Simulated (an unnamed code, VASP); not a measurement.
# BeTe: VASP beside the unnamed code, part 2 of 2

Aim: how closely do two programs agree when they are given the same cell, functional and k mesh? The structure shown is the end of the unnamed-code relaxation below.

VASP 6.6.1 and the unnamed code.

So far. Step 3 (VASP: single point, RPBE, pair 1): The run ends at a pressure of 2.10 GPa.

## Step 4: Side by side

Known differences besides the potentials themselves: fixed occupations in the unnamed code, narrow Gaussian smearing in VASP; the data sets hold 18 valence electrons in the unnamed code (on its default PAW (the set named soft_2) files) and 8 in VASP; the cutoff is 420 eV in the unnamed code and 600 eV in VASP; the unnamed code makes its cores anew for this functional, VASP keeps those of its PBE data sets; the unnamed code's pressure holds a Pulay correction, VASP's none. Total energies have different zeros and are not compared.

The two programs side by side:

```
              quantity  unnamed  VASP  difference
        pressure (GPa)    2.00   2.10       -0.10
gap on the k mesh (eV)   2.106  2.091      +0.015
```

A gap on the mesh is an upper bound, since the band edges may lie between its points.

## Step 5: unnamed code: relaxation, RPBE

This run makes the geometry at which the two programs are then compared. The cell compared in this pair holds 40.49 Å³, against 45.08 Å³ for the pair before.

The structure compared here is the end of the unnamed-code relaxation.

The input, input.yaml:

```yaml
crystal:
  lattice:
    - [0.0, 2.8584041238, 2.8584041238]
    - [2.8584041238, 0.0, 2.8584041238]
    - [2.8584041238, 2.8584041238, 0.0]
  atoms:
    - { symbol: Be, position: [0.0, 0.0, 0.0] }
    - { symbol: Te, position: [0.25, 0.25, 0.25] }
kpoints:
  mp_grid: { grid: [8, 8, 8] }
hamiltonian:
  xc: rpbe
scf:
  occupations: { method: fixed }
output:
  forces: true
  stress: true
  eigenvalues: true
  write_density: true
  write_potential: true
  elf: true
  volumetric_format: npy
relax:
  adjacent_minimum: "off"
  f_tol: 0.001
  max_steps: 60
  cell: { stress_tol: 0.05, p_target: 10.0 }
```

Run with:

```bash
$ dft run input.yaml --threads 4 --pin off --max-ram 8192MiB --backend cpu --events-out ev --progress --plain --runs-dir out
```

Numbers of over 12 decimals in the logs are rounded to 6 here.

Log:

```text
[...]
Crystal: 2 atoms, lattice volume = 46.709 Å³
Basis set: ecut = 420 eV, 941 PW (Γ), exchange–correlation on 60×60×60 points (8 copies of the dense FFT grid, shifted against one another)
Bands: 13, of which v1, the nominal top of the filled ones, is band 9 counted from 1 (8 counted from 0)
Symmetry: 24 space group operations
[...]
k-points: 29 of 512 (time reversal used)
[...]
k-point 28: bands = [... 5 lower, -1.8303, 3.8533, 4.6709, 5.2109, 14.3126, 14.4409, 14.7238, 15.4946]
--- Relaxed structure (4 steps of the walk, 4 accepted, 1 SCFs on fresh bases) ---
[...]
cell:  # Å, volume = 40.4936 Å³
    - [0, 2.725537, 2.725537]
    - [2.725537, 0, 2.725537]
    - [2.725537, 2.725537, 0]
  atoms:
    - { symbol: Be, position: [0, 0, 0] }
    - { symbol: Te, position: [0.25, 0.25, 0.25] }
[key lines of the parts left out:]
SCF converged after 5 iterations
Free energy (F): -7083.075113 eV
Fermi energy:    8.891670 eV
P = ⅓ Tr σ = 9.9864 GPa (99.864 kbar)
```

It took 3.4 s on 4 threads of Arm Neoverse V1, shared host; peak memory 0.34 GiB.

## Step 6: VASP: single point, RPBE, pair 2

The same cell, functional and mesh now go to VASP, with its own data sets.

The input, INCAR:

```
SYSTEM = BeTe
PREC = Accurate
ENCUT = 600
EDIFF = 1E-06
NELM = 120
ISMEAR = 0
SIGMA = 0.01
LREAL = .FALSE.
ALGO = Normal
GGA = RP
NBANDS = 10
LORBIT = 11
LWAVE = .FALSE.
LCHARG = .FALSE.
ISIF = 2
LASPH = .TRUE.
GGA_COMPAT = .FALSE.
EFERMI = MIDGAP
```

The input, POSCAR:

```
BeTe
1.0
    0.0000000000      2.7255368387      2.7255368387
    2.7255368387      0.0000000000      2.7255368387
    2.7255368387      2.7255368387      0.0000000000
Be Te
1 1
Direct
    0.0000000000      0.0000000000      0.0000000000
    0.2500000000      0.2500000000      0.2500000000
```

The input, KPOINTS:

```
Automatic mesh
0
Gamma
8 8 8
0 0 0
```

PAW data sets: Be and Te (PBE family, release 64).

Run with:

```bash
$ mpirun -np 1 vasp_std
```

Log:

```text
[banner, memory and clock lines left out]
running    1 mpi-ranks, on    1 nodes
[...]
[... a notice as in an earlier step ...]

 LDA part: xc-table for (Slater+PW92), standard interpolation
 POSCAR, INCAR and KPOINTS ok, starting setup
[...]
entering main loop
       N       E                     dE             d eps       ncg     rms          rms(c)
DAV:   1     0.238568363736E+02    0.23857E+02   -0.37459E+03   580   0.735E+02
DAV:   2    -0.599092411322E+01   -0.29848E+02   -0.28286E+02   818   0.106E+02
DAV:   3    -0.704831927458E+01   -0.10574E+01   -0.10555E+01   724   0.219E+01
DAV:   4    -0.705888315672E+01   -0.10564E-01   -0.10563E-01   756   0.258E+00
[...]
DAV:  11    -0.686914583173E+01   -0.71440E-05   -0.73054E-06   764   0.171E-02    0.175E-02
DAV:  12    -0.686915384336E+01   -0.80116E-05   -0.22882E-05   636   0.312E-02    0.231E-02
DAV:  13    -0.686915431036E+01   -0.46700E-06   -0.44054E-07   640   0.438E-03
   1 F= -.68691543E+01 E0= -.68691543E+01  d E =0.000000E+00
```

Hardware: 1 MPI rank of AMD EPYC 9R45 (Zen 5), shared host.

Parts of OUTCAR (step 6):

```text
  Total        2.5638628      2.5638628      2.5638628      0.0000000      0.0000000     -0.0000000
  in kB      101.4423273    101.4423273    101.4423273      0.0000000      0.0000000     -0.0000000
  external PRESSURE =     101.4423273 kB  Pullay stress =       0.0000000 kB

 POSITION                                       TOTAL-FORCE (eV/Angst)
 -----------------------------------------------------------------------------------
      0.00000      0.00000      0.00000         0.000000     -0.000000      0.000000
      1.36277      1.36277      1.36277        -0.000000      0.000000     -0.000000
 -----------------------------------------------------------------------------------
    total drift:                                0.000000      0.000000      0.000000

  FREE ENERGIE OF THE ION-ELECTRON SYSTEM (eV)
  ---------------------------------------------------
  free  energy   TOTEN  =        -6.8691543104 eV

  energy  without entropy=       -6.8691543104  energy(sigma->0) =       -6.86915431

[... 1 part as in an earlier step ...]

[... 2 further parts left out ...]
[key lines of the parts left out:]
E-fermi :   7.2368
```

The run ends at a pressure of 10.14 GPa.

## Step 7: Differences

What differs besides the data sets and the points named for the pairs above, as far as they apply: the data sets hold 18 valence electrons in the unnamed code (on its default PAW (the set named soft_2) files) and 8 in VASP. Total energies have different zeros and are not compared.

Compared:

| quantity | unnamed code | VASP | difference |
| --- | --- | --- | --- |
| pressure (GPa) | 9.99 | 10.14 | -0.16 |
| gap on the k mesh (eV) | 1.811 | 1.791 | +0.020 |

A gap on the mesh is an upper bound, since the band edges may lie between its points.

## Step 8: Results

* difference in gap on the k mesh (single point, RPBE, pair 1): 0.015 eV
* difference in gap on the k mesh (single point, RPBE, pair 2): 0.020 eV

The difference in gap on the k mesh is 0.020 eV (single point, RPBE, pair 2), within the 0.08 eV picked in this series as the mark of a large difference. The data sets hold unlike numbers of valence electrons (18 in the unnamed code and 8 in VASP), so part of the differences may come from the potentials. How closely two codes agree says nothing of how well the functional describes the real material.

[Lines on the potential files, build, host, timing and source positions are cut from VASP's logs without a mark.]

[Logs are printed without paths, hosts, clocks, repeated set-up lines and the standing remarks that a program may print on its own settings, such as how far it seeks lower states.]

[Hosts, paths, dates, database ids (printed as entryN), source tags and the programs' standing remarks are cut or masked in the printed files.]

[VASP runs that did not converge can be left out without a line of their own.]
